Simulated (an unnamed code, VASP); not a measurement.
# BP: VASP beside the unnamed code, part 2 of 2

Aim: how closely do two programs agree when they are given the same cell, functional and k mesh? The structure shown comes from an earlier run, which isn't shown and may have moved the atoms alone.

VASP 6.6.1 and the unnamed code.

So far: Set-up; the unnamed code: elastic constants, LDA.

## Step 3: VASP: elastic constants, LDA

Level of this step: LDA; plane waves and PAW (B, P) (VASP).

The same cell, functional (in two slightly different forms) and mesh now go to VASP, with its own data sets.

Lines of VASP's logs that name or quote its potential files are left out.

The input, INCAR:

```
SYSTEM = BP
PREC = Accurate
ENCUT = 500
EDIFF = 1E-08
NELM = 120
ISMEAR = 0
SIGMA = 0.01
LREAL = .FALSE.
ALGO = Normal
GGA = PW92
NBANDS = 10
LORBIT = 11
LWAVE = .FALSE.
LCHARG = .FALSE.
ISIF = 3
IBRION = 6
NFREE = 2
POTIM = 0.015
NSW = 1
LASPH = .TRUE.
GGA_COMPAT = .FALSE.
EFERMI = MIDGAP
```

The input, POSCAR:

```
BP
1.0
   -2.2385268538      0.0000000000      2.2385268538
    0.0000000000      2.2385268538      2.2385268538
   -2.2385268538      2.2385268538      0.0000000000
B P
1 1
Direct
    0.0000000000      0.0000000000      0.0000000000
    0.2500000000      0.2500000000      0.2500000000
```

The input, KPOINTS:

```
Automatic mesh
0
Gamma
12 12 12
0 0 0
```

The projector-augmented-wave data sets are B and P (LDA family, release 64).

Run with:

```console
$ mpirun -np 1 vasp_std
```

Output:

```text
[banner, memory and clock lines left out]
running    1 mpi-ranks, on    1 nodes
 distrk:  each k-point on    1 cores,    1 groups
 distr:  one band on    1 cores,    1 groups

 POSCAR found type information on POSCAR B P
 POSCAR found :  2 types and       2 ions
|                                                                             |
|               ----> ADVICE to this user running VASP <----                  |
|                                                                             |
|     You enforced a specific xc type in the INCAR file but a different       |
|     [... a line on the potential file left out ...]
|     I HOPE YOU KNOW WHAT YOU ARE DOING!                                     |
|                                                                             |

 LDA part: xc-table for (Slater(with rela. corr.)+PW92), standard interpolation
 POSCAR, INCAR and KPOINTS ok, starting setup
 FFT: planning ... GRIDC
 FFT: planning ... GRID_SOFT
 FFT: planning ... GRID
 WAVECAR not read
 entering main loop
       N       E                     dE             d eps       ncg     rms          rms(c)
DAV:   1     0.799554183240E+01    0.79955E+01   -0.39764E+03  1440   0.695E+02
DAV:   2    -0.148096441054E+02   -0.22805E+02   -0.21842E+02  2088   0.114E+02
DAV:   3    -0.153239216955E+02   -0.51428E+00   -0.51329E+00  1766   0.160E+01
DAV:   4    -0.153258452863E+02   -0.19236E-02   -0.19233E-02  1788   0.111E+00
DAV:   5    -0.153258548257E+02   -0.95394E-05   -0.95392E-05  1714   0.727E-02    0.777E+00
DAV:   6    -0.145425033512E+02    0.78335E+00   -0.18065E+00  1608   0.634E+00    0.411E+00
DAV:   7    -0.144162400010E+02    0.12626E+00   -0.30571E-01  1844   0.296E+00    0.131E+00
DAV:   8    -0.144031195029E+02    0.13120E-01   -0.35624E-02  1712   0.106E+00    0.249E-01
DAV:   9    -0.144031506388E+02   -0.31136E-04   -0.73370E-04  1644   0.206E-01    0.165E-01
DAV:  10    -0.144031465814E+02    0.40575E-05   -0.14086E-04  1620   0.715E-02    0.350E-02
DAV:  11    -0.144031483987E+02   -0.18173E-05   -0.60675E-06  1804   0.136E-02    0.379E-02
DAV:  12    -0.144031480995E+02    0.29921E-06   -0.18472E-06  1662   0.622E-03    0.922E-03
DAV:  13    -0.144031481068E+02   -0.73569E-08   -0.63113E-08  1756   0.167E-03
   1 F= -.14403148E+02 E0= -.14403148E+02  d E =0.000000E+00
[... from here on, the cycles between the ionic steps are left out ...]
   2 F= -.14400186E+02 E0= -.14400186E+02  d E =0.000000E+00
   3 F= -.14394617E+02 E0= -.14394617E+02  d E =0.000000E+00
   8 F= -.14399635E+02 E0= -.14399635E+02  d E =0.000000E+00
   9 F= -.14399635E+02 E0= -.14399635E+02  d E =0.000000E+00
  10 F= -.14399635E+02 E0= -.14399635E+02  d E =0.000000E+00
  11 F= -.14399635E+02 E0= -.14399635E+02  d E =0.000000E+00
  12 F= -.14399635E+02 E0= -.14399635E+02  d E =0.000000E+00
  13 F= -.14399635E+02 E0= -.14399635E+02  d E =0.000000E+00
  14 F= -.14400886E+02 E0= -.14400886E+02  d E =0.000000E+00
  15 F= -.14400886E+02 E0= -.14400886E+02  d E =0.000000E+00
  16 F= -.14400886E+02 E0= -.14400886E+02  d E =0.000000E+00
 Finite differences progress:
  Degree of freedom:   8/  8
  Displacement:        1/  2
  Total:              15/ 16
 bond charge predicted
       N       E                     dE             d eps       ncg     rms          rms(c)
DAV:   1    -0.144000152350E+02    0.87027E-03   -0.27682E-01  5608   0.292E+00    0.238E-01
DAV:   2    -0.144009833603E+02   -0.96813E-03   -0.11717E-02  6420   0.819E-01    0.125E-01
DAV:   3    -0.144008867029E+02    0.96657E-04   -0.17541E-04  6852   0.937E-02    0.256E-02
DAV:   4    -0.144008863026E+02    0.40030E-06   -0.15676E-05  6620   0.301E-02    0.532E-03
DAV:   5    -0.144008854987E+02    0.80391E-06   -0.21768E-06  6732   0.898E-03    0.151E-03
DAV:   6    -0.144008855122E+02   -0.13542E-07   -0.26143E-07  6498   0.342E-03    0.459E-04
DAV:   7    -0.144008855121E+02    0.12221E-09   -0.65756E-09  3604   0.616E-04
  17 F= -.14400886E+02 E0= -.14400886E+02  d E =0.000000E+00
 Finite differences progress:
  Degree of freedom:   8/  8
  Displacement:        2/  2
  Total:              16/ 16
```

OUTCAR, selected parts (step 3):

```text
ion  position               nearest neighbor table
   1  0.000  0.000  0.000-   2 1.94   2 1.94   2 1.94   2 1.94
   2  0.250  0.250  0.250-   1 1.94   1 1.94   1 1.94   1 1.94

  LATTYP: Found a face centered cubic cell.
 ALAT       =     4.4770537076

 Subroutine GETGRP returns: Found 24 space group operations
 (whereof 24 operations were pure point group operations)

The static configuration has the point symmetry T_d .

 Found     72 irreducible k-points:

   k-points           NKPTS =     72   k-points in BZ     NKDIM =     72   number of bands    NBANDS=     10

   dimension x,y,z NGX =    24 NGY =   24 NGZ =   24
   dimension x,y,z NGXF=    48 NGYF=   48 NGZF=   48

   ENCUT  =  500.0 eV  36.75 Ry    6.06 a.u.   5.77  5.77  5.77*2*pi/ulx,y,z

   NELECT =       8.0000    total number of electrons

 k-points in reciprocal lattice and weights: Automatic mesh
   0.00000000  0.00000000  0.00000000       0.001
   0.08333333  0.00000000  0.00000000       0.005
   0.16666667  0.00000000  0.00000000       0.005
   0.25000000  0.00000000  0.00000000       0.005
   0.33333333  0.00000000  0.00000000       0.005
   0.41666667  0.00000000  0.00000000       0.005
   0.50000000  0.00000000  0.00000000       0.002
   0.08333333  0.08333333  0.00000000       0.003
   0.16666667  0.08333333  0.00000000       0.014
[...]
-0.33333333  0.50000000  0.16666667       0.007
  -0.25000000  0.50000000  0.25000000       0.003

 average (electrostatic) potential at core
       1 -29.4209       2 -81.8030

 E-fermi :   8.5240

 k-point     1 :       0.0000    0.0000    0.0000
  band No.  band energies     occupation
      1      -7.8527      2.00000
      2       7.7788      2.00000
      3       7.8984      2.00000
      4       8.0157      2.00000
      5      11.2656      0.00000
      6      11.3424      0.00000
      7      11.4224      0.00000
      8      15.8920      0.00000
      9      19.4483      0.00000
    ...

 k-point     2 :       0.0833    0.0000    0.0000
  band No.  band energies     occupation
      1      -7.7234      2.00000
      2       6.8644      2.00000
      3       7.6409      2.00000
      4       7.7833      2.00000
      5      11.5808      0.00000
      6      11.6598      0.00000
      7      11.7671      0.00000
      8      16.2201      0.00000
      9      19.6188      0.00000
    ...

 k-point     3 :       0.1667    0.0000    0.0000
  band No.  band energies     occupation
      1      -7.3384      2.00000
      2       4.9750      2.00000
      3       7.1734      2.00000
      4       7.3038      2.00000
      5      12.0484      0.00000
      6      12.2144      0.00000
      7      12.3308      0.00000
      8      17.0053      0.00000
      9      18.8978      0.00000
    ...

  Total        0.1816769      0.1860005      0.1860005      0.0000000     -0.1268517      0.0000000
  in kB       12.9745818     13.2833583     13.2833583      0.0000000     -9.0591996      0.0000000
  external PRESSURE =      13.1804328 kB  Pullay stress =       0.0000000 kB

  energy-cutoff  :      500.00
  volume of cell :       22.43
      direct lattice vectors                 reciprocal lattice vectors
    -2.238526854  0.000000000  2.238526854    -0.223361180 -0.223361180  0.223361180
     0.000000000  2.238526854  2.238526854     0.223361180  0.223361180  0.223361180
    -2.238526854  2.238526854  0.000000000    -0.223361180  0.223361180 -0.223361180

 POSITION                                       TOTAL-FORCE (eV/Angst)
 -----------------------------------------------------------------------------------
      0.00000      0.00000      0.00000        -0.301587      0.000000      0.000000
     -1.13426      1.11926      1.11926         0.301587     -0.000000     -0.000000
 -----------------------------------------------------------------------------------
    total drift:                                0.000068      0.000000      0.000000

  FREE ENERGIE OF THE ION-ELECTRON SYSTEM (eV)
  ---------------------------------------------------
  free  energy   TOTEN  =       -14.4008855121 eV

  energy  without entropy=      -14.4008855121  energy(sigma->0) =      -14.40088551

  SYMMETRIZED ELASTIC MODULI (kBar)
 Direction    XX          YY          ZZ          XY          YZ          ZX
 --------------------------------------------------------------------------------
 XX        3633.7122    869.0634    869.0634     -0.0000     -0.0000     -0.0000
 YY         869.0634   3633.7122    869.0634     -0.0000      0.0000     -0.0000
 ZZ         869.0634    869.0634   3633.7122     -0.0000     -0.0000      0.0000
 XY          -0.0000     -0.0000     -0.0000   2231.1479      0.0000      0.0000
 YZ          -0.0000      0.0000     -0.0000      0.0000   2231.1479      0.0000
 ZX          -0.0000     -0.0000      0.0000      0.0000      0.0000   2231.1479
 --------------------------------------------------------------------------------

 Eigenvectors and eigenvalues of the dynamical matrix
 ----------------------------------------------------

   1 f  =   24.762017 THz   155.584343 2PiTHz  825.971987 cm-1   102.407429 meV
             X         Y         Z           dx          dy          dz
      0.000000  0.000000  0.000000    -0.860961    0.000000    0.000000
     -1.119263  1.119263  1.119263     0.508671    0.000000    0.000000

   2 f  =   24.762017 THz   155.584343 2PiTHz  825.971987 cm-1   102.407429 meV
             X         Y         Z           dx          dy          dz
      0.000000  0.000000  0.000000     0.000000   -0.860961   -0.000000
     -1.119263  1.119263  1.119263     0.000000    0.508671    0.000000

   3 f  =   24.762017 THz   155.584343 2PiTHz  825.971987 cm-1   102.407429 meV
             X         Y         Z           dx          dy          dz
      0.000000  0.000000  0.000000     0.000000   -0.000000    0.860961
     -1.119263  1.119263  1.119263     0.000000   -0.000000   -0.508671

   4 f/i=    0.000494 THz     0.003105 2PiTHz    0.016486 cm-1     0.002044 meV
             X         Y         Z           dx          dy          dz
      0.000000  0.000000  0.000000    -0.508671    0.000000    0.000000
     -1.119263  1.119263  1.119263    -0.860961    0.000000    0.000000

   5 f/i=    0.000494 THz     0.003105 2PiTHz    0.016486 cm-1     0.002044 meV
             X         Y         Z           dx          dy          dz
      0.000000  0.000000  0.000000     0.000000   -0.398136    0.316598
     -1.119263  1.119263  1.119263     0.000000   -0.673872    0.535864

   6 f/i=    0.000494 THz     0.003105 2PiTHz    0.016486 cm-1     0.002044 meV
             X         Y         Z           dx          dy          dz
      0.000000  0.000000  0.000000     0.000000    0.316598    0.398136
     -1.119263  1.119263  1.119263     0.000000    0.535864    0.673872

 ELASTIC MODULI CONTR FROM IONIC RELAXATION (kBar)
 Direction    XX          YY          ZZ          XY          YZ          ZX
 --------------------------------------------------------------------------------
 XX          -0.0000     -0.0000     -0.0000     -0.0000     -0.0000     -0.0000
 YY          -0.0000     -0.0000     -0.0000     -0.0000     -0.0000     -0.0000
 ZZ          -0.0000     -0.0000     -0.0000     -0.0000     -0.0000     -0.0000
 XY          -0.0000     -0.0000     -0.0000   -254.3855      0.0000      0.0000
 YZ          -0.0000     -0.0000     -0.0000      0.0000   -254.3855      0.0000
 ZX          -0.0000     -0.0000     -0.0000      0.0000      0.0000   -254.3855
 --------------------------------------------------------------------------------

 TOTAL ELASTIC MODULI (kBar)
 Direction    XX          YY          ZZ          XY          YZ          ZX
 --------------------------------------------------------------------------------
 XX        3633.7122    869.0634    869.0634     -0.0000     -0.0000     -0.0000
 YY         869.0634   3633.7122    869.0634     -0.0000      0.0000     -0.0000
 ZZ         869.0634    869.0634   3633.7122     -0.0000     -0.0000     -0.0000
 XY          -0.0000     -0.0000     -0.0000   1976.7624      0.0000      0.0000
 YZ          -0.0000      0.0000     -0.0000      0.0000   1976.7624      0.0000
 ZX          -0.0000     -0.0000     -0.0000      0.0000      0.0000   1976.7624
 --------------------------------------------------------------------------------

 total charge
# of ion       s       p       d       tot
------------------------------------------
    1        0.671   1.331   0.000   2.002
    2        0.995   1.608   0.000   2.603
--------------------------------------------------
tot          1.666   2.939   0.000   4.605

[... 3 further parts left out ...]
```

CONTCAR:

```
BP
   1.00000000000000
    -2.2385268537999998    0.0000000000000000    2.2385268537999998
     0.0000000000000000    2.2385268537999998    2.2385268537999998
    -2.2385268537999998    2.2385268537999998    0.0000000000000000
  B               P
     1     1
Direct
     0.0000000000000000    0.0000000000000000    0.0000000000000000
     0.2533504177031732    0.2466495822968269    0.2533504177031732
```

Levels, forces or a CONTCAR printed for this step are those of its last displaced cell, not of the structure at rest.

## Step 4: Side by side

Known differences besides the potentials themselves: fixed occupations in the unnamed code, narrow Gaussian smearing in VASP; the cutoff is 1034.03 eV in the unnamed code and 500 eV in VASP; VASP's log shows a relativistic correction to its local exchange, the unnamed code's none; VASP takes each elastic constant from one size of strain, the unnamed code from those that its log lists. Total energies have different zeros and are not compared.

The two programs side by side:

| quantity | unnamed code | VASP | difference |
| --- | --- | --- | --- |
| C11 (GPa) | 363.9 | 363.4 | +0.16 % |
| C22 (GPa) | 363.9 | 363.4 | +0.16 % |
| C33 (GPa) | 363.9 | 363.4 | +0.16 % |
| C12 (GPa) | 86.9 | 86.9 | -0.06 % |
| C13 (GPa) | 86.9 | 86.9 | -0.06 % |
| C23 (GPa) | 86.9 | 86.9 | -0.06 % |
| C44 (GPa) | 197.9 | 197.7 | +0.10 % |
| C55 (GPa) | 197.9 | 197.7 | +0.10 % |
| C66 (GPa) | 197.9 | 197.7 | +0.10 % |

## Step 5: Outcome

- difference in C11 (elastic constants, LDA): 0.16 %

The difference in C11 is 0.16 % (elastic constants, LDA), within the 5 % picked in this series as the mark of a large difference. How closely two codes agree says nothing of how well the functional describes the real material.

[Lines on the potential files, build, host, timing and source positions are cut from VASP's logs without a mark.]

[Logs are printed without paths, hosts, clocks, repeated set-up lines and the standing remarks that a program may print on its own settings, such as how far it seeks lower states.]

[Hosts, paths, dates, database ids (printed as entryN), source tags and the programs' standing remarks are cut or masked in the printed files.]

[VASP runs that did not converge can be left out without a line of their own.]
